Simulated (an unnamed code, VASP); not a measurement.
# Cross-check of Ga2S3 between VASP and the unnamed code, part 2 of 2

Aim: how closely do two programs agree when they are given the same cell, functional and k mesh? The cell is taken from a series of runs on this material, whose earlier steps may have relaxed, scaled, displaced or heated it; both programs get it as it stands.

VASP 6.6.1 and the unnamed code.

So far. Step 2 (VASP: single point, HSE06): The run ends at a pressure of -1.20 GPa, with forces up to 0.047 eV/Å.

## 3. The unnamed code: single point, HSE06

Level of this step: the unnamed code beside VASP: Kohn-Sham DFT, plane waves, HSE06 (unnamed code).

The unnamed code runs on its PAW soft_1 files.

The same cell, functional and mesh now go to the unnamed code, which takes its cutoff from its data sets.

File input.yaml:

```yaml
crystal:
  lattice:
    - [-1.9097912704, 5.57061928, 2.67305246]
    - [1.9097912704, -5.57061928, 2.67305246]
    - [1.9097912704, 5.57061928, -2.67305246]
  atoms:
    - { symbol: Ga, position: [0.1656869005, 0.0046988814, 0.1609880191] }
    - { symbol: Ga, position: [0.8437108623, 0.0046988814, 0.8390119809] }
    - { symbol: S, position: [0.9162175807, 0.2483720619, 0.6678455188] }
    - { symbol: S, position: [0.5805265431, 0.2483720619, 0.3321544812] }
    - { symbol: S, position: [0.2438571234, 0.2438571234, 0.0] }
kpoints:
  mp_grid: { grid: [4, 4, 4] }
  band_path:
    path:
      - [0.0, 0.0, 0.0]
      - [0.5, -0.5, 0.5]
      - [0.27716678, -0.27716678, 0.72283322]
      - [-0.27716678, 0.27716678, 0.27716678]
      - [0.30756361, 0.30756361, -0.30756361]
      - [0.69243639, -0.30756361, 0.30756361]
      - [0.0, 0.5, 0.0]
      - [0.25, 0.25, 0.25]
    npoints: 1
hamiltonian:
  xc: hse06
  pseudopotentials: { kind: paw, paw: { folder: soft_1 } }
scf:
  occupations: { method: fixed }
  n_extra_bands: 5
output:
  eigenvalues: true
  write_density: true
  write_potential: true
  elf: true
  volumetric_format: npy
```

The run is started by

```bash
$ dft run input.yaml --threads 3 --pin off --max-ram 92160MiB --backend cuda --events-out ev --progress --plain --runs-dir out --devices 1 --max-vram 13GiB
```

Numbers of over 12 decimals in the logs are rounded to 6 here.

Output:

```text
basis.fft_grid_basis auto: the FFT boxes are laid along the combinations [[1, 1, 0], [0, 1, 0], [0, 1, 1]] of the cell's own vectors, 5.346, 6.467 and 3.820 Å long. The dense box has 36×45×27 points. Along the cell's own vectors, as sized, it would have 45×45×45, 2.08 times as many. Of the 4 symmetry operations that the crystal satisfies within crystal.symmetry.tolerance (time reversal apart; of a slab, those that ke [...]
scf.n_extra_bands = 5 over 22 filled bands (N_el = 44.0): the run solves 27 bands
GPUs: using 1 of 1 available (devices: 1).
Engine: dft, x86_64-unknown-linux-gnu
Pseudopotentials: kind: paw
Pseudopotential: Ga, paw, valence charge 13, recommended cutoff 420 eV (normal), soft_1/Ga.paw
Pseudopotential: S, paw, valence charge 6, recommended cutoff 420 eV (normal), soft_1/S.paw
Functional definition: HSE06
  parameter a = 0.25
  parameter omega = 0.11/bohr
  exchange = pbe_x - a*pbe_x_sr(omega) + a*exact_x_sr(omega)
  correlation = pbe_c
davidson cushion auto → on  (no smearing: the cushion is to keep the highest requested band from converging to the state above it; pin scf.eigensolver.cushion to override)
device memory: the entry about to start is reckoned to put 1.0 GiB on a device that reports 37.2 GiB free (of which the cap on the GPU budget leaves the run 13.0 GiB)
GPU FFT provider: cuFFT
GPU libraries: cuBLAS 13.8.2, cuFFT 12.4.0, cuSOLVER 12.3.4
Crystal: 5 atoms, lattice volume = 113.751 Å³
Basis set: ecut = 420 eV, 2205 PW (Γ), FFT grids on a1+a2, a2, a2+a3
Bands: 27, of which v1, the nominal top of the filled ones, is band 22 counted from 1 (21 counted from 0)
Symmetry: 4 space group operations
Space group: Imm2 (ITA 44), of the structure as read, at distance tolerance 4.8e-5 Å
k-points: 18 of 64 (time reversal used)
Non-local potential: Ga, projectors of the file, l = 0: 2, l = 1: 2, l = 2: 3, l = 3: 1
Non-local potential: S, projectors of the file, l = 0: 2, l = 1: 2, l = 2: 1
PAW form: soft (Blöchl's): semilocal exchange-correlation on the pseudo side does not see the compensation charge
PAW frozen core: Ga, regenerated for the run's functional, and the local potential with it (the file was generated under x = pbe(κ = 0.804, μ = 0.219515), c = pbe(β = 0.066725))
PAW frozen core: S, regenerated for the run's functional, and the local potential with it (the file was generated under x = pbe(κ = 0.804, μ = 0.219515), c = pbe(β = 0.066725))
PAW one-centre angular grid: Ga, 590 points (default); XC on 64 Gauss nodes
PAW one-centre angular grid: S, 110 points (default); XC on 64 Gauss nodes
Initial density: superposition of atomic densities (chi_scale 0.1, normalization cell, long waves kept (reshape's long-wave potential 0.05 eV rms))
Initial wavefunctions: pseudopotential atomic-orbital guess
GPU buffer pool allocated for 43740 grid points (all kernels)
GPU transforms: local potential and band sums: pruned to the plane-wave sphere, on 36×45×25
Functional: x = pbe(κ = 0.804, μ = 0.219515), c = pbe(β = 0.066725), warm-up for x = pbe(κ = 0.804, μ = 0.219515) + 0.25 (exact − pbe) at short range (hse, ω = 0.207870 Å⁻¹), c = pbe(β = 0.066725); HSE06 as pw.x's `hse` composes it (authors' and Libxc's form: `xc: wpbeh`)
SCF iter   1: F=—  HF=-10275.882651 eV  |F-HF|=—  |Δ(HF+E_count)|=         —  Δρ=5.03e-2  dr2=1.72e0  ethr=1.00e-1  ⟨swp⟩=4.9  Hψ=1532  notcnv=0
preconditioner: auto → none  [insulator: Δε(μ)=1.884 eV  Ē_g=14.247 eV  n_scr=28 (ndim 8)  ℏωp=23.1 eV  f_vac=0.001]
SCF iter   2: F=—  HF=-10275.546253 eV  |F-HF|=—  |Δ(HF+E_count)|=   3.36e-1  Δρ=1.95e-2  dr2=2.44e-1  ethr=3.91e-3  ⟨swp⟩=4.3  Hψ=1338  notcnv=0  defer=1
SCF iter   3: F=—  HF=-10275.530979 eV  |F-HF|=—  |Δ(HF+E_count)|=   1.53e-2  Δρ=8.57e-3  dr2=1.28e-1  ethr=5.55e-4  ⟨swp⟩=4.0  Hψ=1515  notcnv=0  defer=1
iter 4 solved again at ethr=1.08e-5 eV; its pass at ethr=2.91e-4 eV (dr2=4.74e-3 eV) is discarded
SCF iter   4: F=—  HF=-10275.498341 eV  |F-HF|=—  |Δ(HF+E_count)|=   3.26e-2  Δρ=2.03e-3  dr2=4.86e-3  ethr=1.08e-5  ⟨swp⟩=4.1  Hψ=2497  notcnv=0  defer=5
SCF iter   5: F=—  HF=-10275.497480 eV  |F-HF|=—  |Δ(HF+E_count)|=   8.61e-4  Δρ=6.89e-4  dr2=3.50e-4  ethr=1.08e-5  ⟨swp⟩=3.3  Hψ=1327  notcnv=0
SCF iter   6: F=-10275.497581 eV  HF=-10275.497572 eV  |F-HF|=9.26e-6  |Δ(HF+E_count)|=   9.20e-5  Δρ=2.10e-4  dr2=3.21e-5  ethr=7.95e-7  ⟨swp⟩=3.9  Hψ=1509  notcnv=0
SCF 1 stopped early in 6 iterations: F = -10275.497581 eV  dr2 = 3.21e-5
  greatest PAW one-centre occupation: 0.995 electrons in one spin orbital (limit 2), on the Ga atom at site 1 (counted from 0), in its partial waves of l = 2
device memory: the entry about to start is reckoned to put 1.6 GiB (of the 1.7 GiB reckoned in all, the device holds 0.1 GiB already) on a device that reports 37.1 GiB free (of which the cap on the GPU budget leaves the run 12.9 GiB)
GPU FFT provider: cuFFT
GPU libraries: cuBLAS 13.8.2, cuFFT 12.4.0, cuSOLVER 12.3.4
Initial density: handed on by an earlier stage of this run
Initial wavefunctions: those handed on with the density
GPU buffer pool allocated for 43740 grid points (all kernels)
GPU transforms: local potential and band sums: pruned to the plane-wave sphere, on 36×45×25
Functional: x = pbe(κ = 0.804, μ = 0.219515) + 0.25 (exact − pbe) at short range (hse, ω = 0.207870 Å⁻¹), c = pbe(β = 0.066725); HSE06 as pw.x's `hse` composes it (authors' and Libxc's form: `xc: wpbeh`)
Exchange kernel: α = 0.2500, screened, ω = 0.2079 Å⁻¹, Wigner–Seitz truncation, v(0) = 1040.9209 eV·Å³, q-mesh 4×4×4, nearest image of the exchange supercell L = 15.28 Å, pair-density grid 36×40×25, without the augmentation charges, whose exchange is taken in its separable form by FFT convolution over the k-point mesh (the finest that the files' search goes to), smooth part of the exact exchange by density-matrix convolution in up to 3.32 GiB of GPU memory as planned if the GPU has room (build and FFT work areas not counted)
Frozen-core exchange: fock
SCF iter   1: F=—  HF=-10278.326006 eV  |F-HF|=—  |Δ(HF+E_count)|=         —  Δρ=1.24e-2  dr2=7.32e-2  ethr=7.30e-7  ⟨swp⟩=9.2  Hψ=3356  notcnv=0
preconditioner: auto → none  [insulator: Δε(μ)=2.511 eV  Ē_g=16.379 eV  n_scr=28 (ndim 8)  ℏωp=23.1 eV  f_vac=0.028]
SCF iter   2: F=—  HF=-10278.294846 eV  |F-HF|=—  |Δ(HF+E_count)|=   3.12e-2  Δρ=1.86e-3  dr2=7.80e-3  ethr=7.30e-7  ⟨swp⟩=5.0  Hψ=2258  notcnv=0
SCF iter   3: F=—  HF=-10278.312532 eV  |F-HF|=—  |Δ(HF+E_count)|=   1.77e-2  Δρ=2.10e-3  dr2=2.50e-3  ethr=7.30e-7  ⟨swp⟩=5.0  Hψ=2107  notcnv=0
SCF iter   4: F=—  HF=-10278.312219 eV  |F-HF|=—  |Δ(HF+E_count)|=   3.13e-4  Δρ=5.59e-4  dr2=2.27e-4  ethr=7.30e-7  ⟨swp⟩=3.8  Hψ=1565  notcnv=0
SCF iter   5: F=—  HF=-10278.312772 eV  |F-HF|=—  |Δ(HF+E_count)|=   5.53e-4  Δρ=2.57e-4  dr2=8.85e-5  ethr=4.26e-7  ⟨swp⟩=4.0  Hψ=1545  notcnv=0
SCF iter   6: F=-10278.312749 eV  HF=-10278.312749 eV  |F-HF|=6.69e-7  |Δ(HF+E_count)|=   2.29e-5  Δρ=2.60e-5  dr2=4.41e-6  ethr=1.93e-7  ⟨swp⟩=3.0  Hψ=1254  notcnv=0
SCF 2 stopped early in 6 iterations: F = -10278.312749 eV  dr2 = 4.41e-6
hybrid outer 1: dexx = +2.112e-2 eV, tail = 7.83e-5 eV
GPU FFT provider: cuFFT
GPU libraries: cuBLAS 13.8.2, cuFFT 12.4.0, cuSOLVER 12.3.4
GPU buffer pool allocated for 43740 grid points (all kernels)
GPU transforms: local potential and band sums: pruned to the plane-wave sphere, on 36×45×25
Exchange kernel: α = 0.2500, screened, ω = 0.2079 Å⁻¹, Wigner–Seitz truncation, v(0) = 1040.9209 eV·Å³, q-mesh 4×4×4, nearest image of the exchange supercell L = 15.28 Å, pair-density grid 36×40×25, without the augmentation charges, whose exchange is taken in its separable form by FFT convolution over the k-point mesh (the finest that the files' search goes to), smooth part of the exact exchange by density-matrix convolution in up to 3.32 GiB of GPU memory as planned if the GPU has room (build and FFT work areas not counted)
Frozen-core exchange: fock
SCF iter   1: F=—  HF=-10278.312222 eV  |F-HF|=—  |Δ(HF+E_count)|=         —  Δρ=4.12e-5  dr2=3.36e-6  ethr=8.90e-7  ⟨swp⟩=3.0  Hψ=1192  notcnv=0
preconditioner: auto → none  [insulator: Δε(μ)=2.496 eV  Ē_g=16.254 eV  n_scr=28 (ndim 8)  ℏωp=23.1 eV  f_vac=0.031]
iter 2 solved again at ethr=3.84e-10 eV; its pass at ethr=6.41e-9 eV (dr2=1.69e-7 eV) is discarded
SCF iter   2: F=—  HF=-10278.312222 eV  |F-HF|=—  |Δ(HF+E_count)|=   1.93e-7  Δρ=1.60e-5  dr2=4.24e-7  ethr=3.84e-10  ⟨swp⟩=2.6  Hψ=2797  notcnv=0
SCF iter   3: F=—  HF=-10278.312224 eV  |F-HF|=—  |Δ(HF+E_count)|=   2.43e-6  Δρ=1.10e-5  dr2=1.86e-7  ethr=3.84e-10  ⟨swp⟩=5.3  Hψ=1832  notcnv=0
SCF iter   4: F=-10278.312224 eV  HF=-10278.312224 eV  |F-HF|=6.89e-9  |Δ(HF+E_count)|=   5.60e-8  Δρ=2.60e-6  dr2=1.29e-8  ethr=3.84e-10  ⟨swp⟩=3.0  Hψ=1288  notcnv=0
SCF 3 converged in 4 iterations: F = -10278.312224 eV  dr2 = 1.29e-8
hybrid outer 2: dexx = +2.148e-6 eV, tail = 8.21e-8 eV, Δε = 2.18e-3 eV (about 8.16e-5 eV left of the loop's levels)
device memory: the entry about to start is reckoned to put 0.5 GiB on a device that reports 37.1 GiB free (of which the cap on the GPU budget leaves the run 13.0 GiB)
NSCF: frozen V_eff on 8 k-points
hybrid SCF converged: 2 outer / 10 inner (+6 warm-up), last move |dexx| = 2.15e-6 eV, tail = 8.21e-8 eV
Stability not checked: this state was not tested for a lower state beside it, because the functional holds exact exchange (a hybrid, or Hartree-Fock), whose exchange loop this test does not read (fock_operator; see scf.lower_state_search)
Free energy (F): -10278.312224 eV
Frozen-core exchange: fock
Harris-Foulkes:  -10278.312224 eV  (|F-HF|=6.89e-9)
Internal energy: -10278.312224 eV  (E = F + TS)
E sigma→0 (E₀):  -10278.312224 eV
Fermi energy:    4.443377 eV
--- Per-component energies (eV) ---
  E_band       = -292.996959
  E_kinetic    = 535.642895
  E_local      = -4139.915250  (includes V_loc(G=0)·N_el)
  E_nonlocal   = -78.214495
  E_hartree    = 2350.594545
  E_xc         = -314.823560
  E_vxc        = -286.967030  (∫ρ·V_xc dr)
  E_exx        = -130.259521  (= α·E_x^exact, valence–valence)
  E_paw        = -5767.319894  (= ΣΔE_a)
  E_vpaw       = -764.211185  (= ΣTr[D̂ρ^β])
  E_aug_tail   = -0.000419  (compensation charges beyond the density's cutoff)
  E_ewald      = -2733.960980
  E_core_change = -0.055544  (= ΣΔE_core)
  E_smearing   = -0.000000  (= −TS)
  E_closure    = -0.000000  (closes the sum)
  Σ components = -10278.312224   (vs F -10278.312224, Δ=0.00e0)
--- Band table (eV; the first three rows and the last of 18) ---
  k-point 0: bands = [... 18 lower, 2.1375, 3.5668, 3.6290, 4.3074, 6.9403, 7.7789, 9.8935, 10.7242, ... 1 higher]
  k-point 1: bands = [... 18 lower, 1.7826, 2.7505, 3.0533, 3.4565, 8.5931, 9.5054, 9.8749, 10.1771, ... 1 higher]
  k-point 2: bands = [... 18 lower, 2.0990, 2.1336, 2.4891, 2.8388, 8.1624, 8.4585, 9.2156, 9.8453, ... 1 higher]
  k-point 17: bands = [... 18 lower, 2.4340, 2.4875, 2.8119, 4.4434, 7.3962, 7.7212, 8.4671, 10.3786, ... 1 higher]
```

The job ended after 29 s (1 × NVIDIA H100 80GB HBM3 (shared by up to 6 runs) with 3 threads of AMD EPYC 7R13 (Zen 3), shared host; peak memory 1.6 GiB).

The column dr2 measures how far the density is from self-consistency, as an energy; F and HF (Harris–Foulkes) agree once it is small.

## 4. Differences

Known differences besides the potentials themselves: exact exchange at q = 0 is treated differently, which shows on coarse meshes; VASP keeps PBE cores, the unnamed code makes them for the functional; fixed occupations in the unnamed code, narrow Gaussian smearing in VASP; the cutoff is 420 eV in the unnamed code and 400 eV in VASP; VASP takes a coarser grid for exact exchange (PRECFOCK = Fast). Total energies have different zeros and are not compared.

Both answers:

| quantity | unnamed code | VASP | difference |
| --- | --- | --- | --- |
| gap on the k mesh (eV) | 2.497 | 2.507 | -0.010 |

A gap on the mesh is an upper bound, since the band edges may lie between its points.

## 5. What came out

```yaml
difference_in_gap_on_the_k_mesh_single_point_hse06: -0.010 eV
```

What this shows: The difference in gap on the k mesh is -0.010 eV (single point, HSE06), within the 0.08 eV picked in this series as the mark of a large difference. How closely two codes agree says nothing of how well the functional describes the real material.

[Lines on the potential files, build, host, timing and source positions are cut from VASP's logs without a mark.]

[Logs are printed without paths, hosts, clocks, repeated set-up lines and the standing remarks that a program may print on its own settings, such as how far it seeks lower states.]

[Hosts, paths, dates, database ids (printed as entryN), source tags and the programs' standing remarks are cut or masked in the printed files.]

[VASP runs that did not converge can be left out without a line of their own.]
